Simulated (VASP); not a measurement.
# CeTe (Fm-3m) in VASP: electric field gradients with LDA

Aim: the electric field gradients of CeTe with LDA.

Program: VASP 6.6.1. These are calculated values, not measurements. Logs are shortened: lines on timing, memory, paths and dates and some standing lists are left out, and cuts for length are marked.

## (1) The cell of the first run

The structure is cubic, space group Fm-3m (No. 225). Conventional cell: a = 6.346 Å, b = 6.346 Å, c = 6.346 Å, α = 90.00°, β = 90.00°, γ = 90.00°. Ce (site symmetry m-3m) has 6 Te at 3.17 Å within 4.2 Å. Within 4.2 Å of Te (site symmetry m-3m) lie 6 Ce at 3.17 Å.

## (2) Electric field gradients, LDA, collinear spin, ferromagnetic start

INCAR

```
SYSTEM = CeTe
ALGO = Normal
EDIFF = 1E-8
ENCUT = 520
GGA = CA
ISIF = 2
ISMEAR = -1
ISPIN = 2
LASPH = .True.
LCHARG = .False.
LEFG = .True.
LMAXMIX = 6
LORBIT = 11
LREAL = .False.
LWAVE = .False.
MAGMOM = 1 0
NBANDS = 20
NELM = 150
PREC = Accurate
SIGMA = 0.05
```

KPOINTS

```
k-points
0
Gamma
  9 9 9
  0 0 0
```

POSCAR

```
CeTe
1.0
    0.0000000000      3.1730000000      3.1730000000
    3.1730000000      0.0000000000      3.1730000000
    3.1730000000      3.1730000000      0.0000000000
Ce Te
1 1
Direct
    0.0000000000      0.0000000000      0.0000000000
    0.5000000000      0.5000000000      0.5000000000
```

Potentials or basis: VASP PAW LDA potentials, release 64 (Ce, Te).

Run with:

```console
$ cat potpaw_LDA.64/Ce/POTCAR potpaw_LDA.64/Te/POTCAR > POTCAR
$ mpirun -np 1 vasp_std > vasp.out
```

OUTCAR:

```text
SYSTEM = CeTe
   EDIFF = 1E-8
   ENCUT = 520
   GGA = CA
   ISIF = 2
   ISMEAR = -1
   ISPIN = 2
   LASPH = .True.
   LORBIT = 11
   LREAL = .False.
   NELM = 150
   PREC = Accurate

 ion  position               nearest neighbor table
   1  0.000  0.000  0.000-   2 3.17   2 3.17   2 3.17   2 3.17   2 3.17   2 3.17
   2  0.500  0.500  0.500-   1 3.17   1 3.17   1 3.17   1 3.17   1 3.17   1 3.17

  LATTYP: Found a face centered cubic cell.
 ALAT       =     6.3460000000

  Lattice vectors:

 A1 = (   0.0000000000,   3.1730000000,   3.1730000000)
 A2 = (   3.1730000000,   0.0000000000,   3.1730000000)
 A3 = (   3.1730000000,   3.1730000000,   0.0000000000)

Analysis of symmetry for initial positions (statically):
=====================================================================
 Subroutine PRICEL returns:
 Original cell was already a primitive cell.

 Routine SETGRP: Setting up the symmetry group for a
 face centered cubic supercell.

 Subroutine GETGRP returns: Found 48 space group operations
 (whereof 48 operations were pure point group operations)
 out of a pool of 48 trial point group operations.

The static configuration has the point symmetry O_h .

Analysis of symmetry for dynamics (positions and initial velocities):
=====================================================================
 Subroutine PRICEL returns:
 Original cell was already a primitive cell.

 Routine SETGRP: Setting up the symmetry group for a
 face centered cubic supercell.

 Subroutine GETGRP returns: Found 48 space group operations
 (whereof 48 operations were pure point group operations)
 out of a pool of 48 trial point group operations.

The dynamic configuration has the point symmetry O_h .

Analysis of structural, dynamic, and magnetic symmetry:
=====================================================================
 Subroutine PRICEL returns:
 Original cell was already a primitive cell.

 Routine SETGRP: Setting up the symmetry group for a
 face centered cubic supercell.

 Subroutine GETGRP returns: Found 48 space group operations
 (whereof 48 operations were pure point group operations)
 out of a pool of 48 trial point group operations.

The overall configuration has the point symmetry O_h .

 Subroutine INISYM returns: Found 48 space group operations
 (whereof 48 operations are pure point group operations),
 and found     1 'primitive' translations

----------------------------------------------------------------------------------------

                                     Primitive cell

  volume of cell :      63.8911

  direct lattice vectors                    reciprocal lattice vectors
     0.000000000  3.173000000  3.173000000    -0.157579578  0.157579578  0.157579578
     3.173000000  0.000000000  3.173000000     0.157579578 -0.157579578  0.157579578
     3.173000000  3.173000000  0.000000000     0.157579578  0.157579578 -0.157579578

  length of vectors
     4.487299633  4.487299633  4.487299633     0.272935835  0.272935835  0.272935835

  position of ions in fractional coordinates (direct lattice)
     0.000000000  0.000000000  0.000000000
     0.500000000  0.500000000  0.500000000

  ion indices of the primitive-cell ions
   primitive index   ion index
                 1           1
                 2           2

----------------------------------------------------------------------------------------

 KPOINTS: k-points

Automatic generation of k-mesh.
 Grid dimensions read from file:
 generate k-points for:    9    9    9

 Generating k-lattice:

  Cartesian coordinates                     Fractional coordinates (reciprocal lattice)
    -0.017508842  0.017508842  0.017508842     0.111111111  0.000000000  0.000000000
     0.017508842 -0.017508842  0.017508842     0.000000000  0.111111111  0.000000000
     0.017508842  0.017508842 -0.017508842     0.000000000  0.000000000  0.111111111

  Length of vectors
     0.030326204  0.030326204  0.030326204

  Shift w.r.t. Gamma in fractional coordinates (k-lattice)
     0.000000000  0.000000000  0.000000000

 Subroutine IBZKPT returns following result:
 ===========================================

 Found     35 irreducible k-points:

 Following reciprocal coordinates:
            Coordinates               Weight
  0.000000  0.000000  0.000000      1.000000
  0.111111  0.000000  0.000000      8.000000
  0.222222  0.000000  0.000000      8.000000
  0.333333  0.000000  0.000000      8.000000
  0.444444  0.000000  0.000000      8.000000
  0.111111  0.111111  0.000000      6.000000
[... 16 lines left out ...]
 -0.333333  0.333333  0.000000     12.000000
  0.444444  0.444444  0.000000      6.000000
 [... further k-points ...]
   k-points           NKPTS =     35   k-points in BZ     NKDIM =     35   number of bands    NBANDS=     20
   number of dos      NEDOS =    301   number of ions     NIONS =      2
   total plane-waves  NPLWV =  46656
   dimension x,y,z NGX =    36 NGY =   36 NGZ =   36
   dimension x,y,z NGXF=    72 NGYF=   72 NGZF=   72
   ions per type =               1   1
   NGX,Y,Z   is equivalent  to a cutoff of  13.34, 13.34, 13.34 a.u.
   NGXF,Y,Z  is equivalent  to a cutoff of  26.67, 26.67, 26.67 a.u.
 SYSTEM =  CeTe
   PREC   = accura    normal or accurate (medium, high low for compatibility)
   ISTART =      0    job   : 0-new  1-cont  2-samecut
   ICHARG =      2    charge: 1-file 2-atom 10-const
   ISPIN  =      2    spin polarized calculation?
   LNONCOLLINEAR =      F non collinear calculations
   LSORBIT =      F    spin-orbit coupling
   LASPH  =      T    aspherical Exc in radial PAW
   ENCUT  =  520.0 eV  38.22 Ry    6.18 a.u.   8.34  8.34  8.34*2*pi/ulx,y,z
   NELM   =    150;   NELMIN=  2; NELMDL= -5     # of ELM steps
   EDIFF  = 0.1E-07   stopping-criterion for ELM
   LREAL  =      F    real-space projection
   EDIFFG = 0.1E-06   stopping-criterion for IOM
   NSW    =      0    number of steps for IOM
   IBRION =     -1    ionic relax: 0-MD 1-quasi-New 2-CG
   NFREE  =      0    steps in history (QN), initial steepest desc. (CG)
   ISIF   =      2    stress and relaxation
   ISYM   =      2    0-nonsym 1-usesym 2-fastsym
   POTIM  = 0.5000    time-step for ionic-motion
   TEBEG  =    0.0;   TEEND  =   0.0 temperature during run
   PSTRESS=    0.0 pullay stress
   NELECT =      18.0000    total number of electrons
   NUPDOWN=      -1.0000    fix difference up-down
   EMIN   =  10.00;   EMAX   =-10.00  energy-range for DOS
   EFERMI =   0.00;   METHOD = LEGACY
   ISMEAR =    -1;   SIGMA  =   0.05  broadening in eV -4-tet -1-fermi 0-gaus
   EFERMI_NEDOS =   21; number of points for ismear=-14 and -15
   IALGO  =     38    algorithm
   IMIX   =      4    mixing-type and parameters
     AMIX     =   0.40;   BMIX     =  1.00
     AMIX_MAG =   1.60;   BMIX_MAG =  1.00
  volume/ion in A,a.u.               =      31.95       215.58
  Fermi-wavevector in a.u.,A,eV,Ry     =   1.073212  2.028077 15.670978  1.151784
  Thomas-Fermi vector in A             =   2.209005
   LORBIT       =     11    0 simple, 1 ext, 2 COOP (PROOUT), +10 PAW based schemes
   GGA     = CA    functional components
   LHFCALC =     F    Hartree Fock is set to
   AEXX    =    0.0000 exact exchange contribution
   IVDW    =     0    specifies the selected vdW correction
   LEPSILON=     F    determine dielectric tensor
   LRPA    =     F    only Hartree local field effects (RPA)
 spin polarized calculation
  energy-cutoff  :      520.00
  volume of cell :       63.89
 maximum number of plane-waves:      1759
 NGX is ok and might be reduce to    36
   NGX = 17   NGY = 17   NGZ = 17

 number of electron      18.0000000 magnetization       1.0497336

 Free energy of the ion-electron system (eV)
  ---------------------------------------------------
  ext. energy  EPLUGINS =         0.00000000
  ---------------------------------------------------
  free energy    TOTEN  =       -13.28280623 eV

  energy without entropy =      -13.20233656  energy(sigma->0) =      -13.24257139

 E-fermi :   7.5091     XC(G=0): -10.0357

 val. band max:        7.4768544950   @ k =  -0.3333   0.3333   0.1111
 cond. band min:       7.5108752296   @ k =  -0.3333   0.2222   0.0000
 fundamental gap:      0.0340207346
 Fermi energy:         7.5091023374

 spin component 1

 k-point     1 :       0.0000    0.0000    0.0000
  band No.  band energies     occupation
      1     -27.4314      1.00000
      2     -10.2817      1.00000
      3     -10.2817      1.00000
      4     -10.2817      1.00000
      5      -4.8031      1.00000
      6       5.2821      1.00000
[... 12 lines left out ...]
     19       8.3503      0.00000
     20       8.3503      0.00000

 k-point     2 :       0.1111    0.0000    0.0000
  band No.  band energies     occupation
      1     -27.4289      1.00000
      2     -10.3387      1.00000
      3     -10.2832      1.00000
      4     -10.2832      1.00000
      5      -4.6763      1.00000
      6       4.7548      1.00000
[... 498 lines left out ...]
 k-point    24 :       0.4444    0.4444    0.0000
  band No.  band energies     occupation
      1     -27.4046      1.00000
      2     -10.5555      1.00000
      3     -10.3894      1.00000
      4     -10.3894      1.00000
      5      -4.3736      1.00000
      6       3.7868      1.00000
[... 12 lines left out ...]
     19      10.7221      0.00000
     20      10.7221      0.00000

 [... further k-points ...]

 spin component 2

 k-point     1 :       0.0000    0.0000    0.0000
  band No.  band energies     occupation
      1     -27.0243      1.00000
      2      -9.9531      1.00000
      3      -9.9531      1.00000
      4      -9.9531      1.00000
      5      -4.7822      1.00000
      6       5.3683      1.00000
[... 12 lines left out ...]
     19       8.8468      0.00000
     20       8.8468      0.00000

 k-point     2 :       0.1111    0.0000    0.0000
  band No.  band energies     occupation
      1     -27.0216      1.00000
      2     -10.0145      1.00000
      3      -9.9546      1.00000
      4      -9.9546      1.00000
      5      -4.6522      1.00000
      6       4.8277      1.00000
[... 498 lines left out ...]
 k-point    24 :       0.4444    0.4444    0.0000
  band No.  band energies     occupation
      1     -26.9961      1.00000
      2     -10.2391      1.00000
      3     -10.0654      1.00000
      4     -10.0654      1.00000
      5      -4.3618      1.00000
      6       3.8595      1.00000
[... 12 lines left out ...]
     19      10.9294      0.00000
     20      10.9294      0.00000

 [... further k-points ...]
[... 5 lines left out ...]
  --------------------------------------------------------------------------------------
  -------------------------------------------------------------------------------------
  Total       -1.4851018     -1.4851018     -1.4851018      0.0000000      0.0000000      0.0000000
  in kB      -37.2414500    -37.2414500    -37.2414500      0.0000000      0.0000000      0.0000000
  external PRESSURE =     -37.2414500 kB  Pullay stress =       0.0000000 kB

 VOLUME and BASIS-vectors are now :
 -----------------------------------------------------------------------------
  energy-cutoff  :      520.00
  volume of cell :       63.89
      direct lattice vectors                 reciprocal lattice vectors
     0.000000000  3.173000000  3.173000000    -0.157579578  0.157579578  0.157579578
     3.173000000  0.000000000  3.173000000     0.157579578 -0.157579578  0.157579578
     3.173000000  3.173000000  0.000000000     0.157579578  0.157579578 -0.157579578

 POSITION                                       TOTAL-FORCE (eV/Angst)
 -----------------------------------------------------------------------------------
      0.00000      0.00000      0.00000        -0.000000     -0.000000     -0.000000
      3.17300      3.17300      3.17300         0.000000      0.000000      0.000000
 -----------------------------------------------------------------------------------
    total drift:                                0.000000      0.000000      0.000000

  FREE ENERGIE OF THE ION-ELECTRON SYSTEM (eV)
  ---------------------------------------------------
  free  energy   TOTEN  =       -13.2828062317 eV

  energy  without entropy=      -13.2023365551  energy(sigma->0) =      -13.24257139

 Electric field gradients (V/A^2)
---------------------------------------------------------------------
 ion       V_xx      V_yy      V_zz      V_xy      V_xz      V_yz
---------------------------------------------------------------------
   1      -0.000    -0.000    -0.000    -0.000    -0.000    -0.000
   2      -0.000    -0.000    -0.000     0.000     0.000     0.000
---------------------------------------------------------------------

 Electric field gradients after diagonalization (V/A^2)
 (convention: |V_zz| > |V_xx| > |V_yy|)
----------------------------------------------------------------------
 ion       V_xx      V_yy      V_zz     asymmetry (V_yy - V_xx)/ V_zz
----------------------------------------------------------------------
   1       0.000     0.000    -0.000       0.000
   2      -0.000    -0.000     0.000       0.000
----------------------------------------------------------------------

           NMR quadrupolar parameters

 Cq : quadrupolar parameter    Cq=e*Q*V_zz/h
 eta: asymmetry parameters     (V_yy - V_xx)/ V_zz
 Q  : nuclear electric quadrupole moment in mb (millibarn)
----------------------------------------------------------------------
 ion       Cq(MHz)       eta       Q (mb)
----------------------------------------------------------------------
   1      -0.000       0.000       1.000
   2       0.000       0.000       1.000
----------------------------------------------------------------------

 total charge

# of ion       s       p       d       f       tot
--------------------------------------------------
    1        2.033   5.682   0.744   1.188   9.647
    2        1.348   2.123   0.042   0.000   3.513
--------------------------------------------------
tot          3.381   7.806   0.785   1.188  13.160

 magnetization (x)

# of ion       s       p       d       f       tot
--------------------------------------------------
    1       -0.001  -0.000   0.040   0.896   0.935
    2       -0.002  -0.017   0.006   0.000  -0.012
--------------------------------------------------
tot         -0.003  -0.017   0.047   0.896   0.922
```

It took 2.1 min on 1 thread of Intel Xeon Platinum 8259CL at 2.50GHz (Skylake/Cascade Lake), shared host; peak memory 0.24 GiB.

What came out:

* Free energy: -13.2828 eV
* Pressure: -3.7 GPa
* Net moment: 1.05 μB per cell
* Site moments: Ce +0.94; Te -0.01 μB
* Largest electric field gradient by atom: under 0.05 V/Å² on every atom
* Valence electrons inside the program's atomic spheres: Ce 9.65; Te 3.51

Levels at points of the mesh, in eV from the Fermi level:
Spin up:
```
           k point  band 5  band 6  band 7  band 8  band 9  band 10  band 11  band 12  band 13  band 14
(0.00, 0.00, 0.00)  -12.31   -2.23   -2.23   -2.23    0.00     0.07     0.07     0.07     0.26     0.26
```
Spin down:
```
           k point  band 4  band 5  band 6  band 7  band 8  band 9  band 10  band 11  band 12  band 13
(0.00, 0.00, 0.00)  -17.46  -12.29   -2.14   -2.14   -2.14    0.22     0.22     0.22     0.48     0.82
```

Caveat: the magnetic or orbital state may not be the lowest; the cell stands under tension; spin-orbit coupling is left out, which moves the levels of the heavy elements; semilocal functionals describe open f shells poorly, which spoils levels, moments and volumes. The state reached can hang on the start; a lower one may exist.
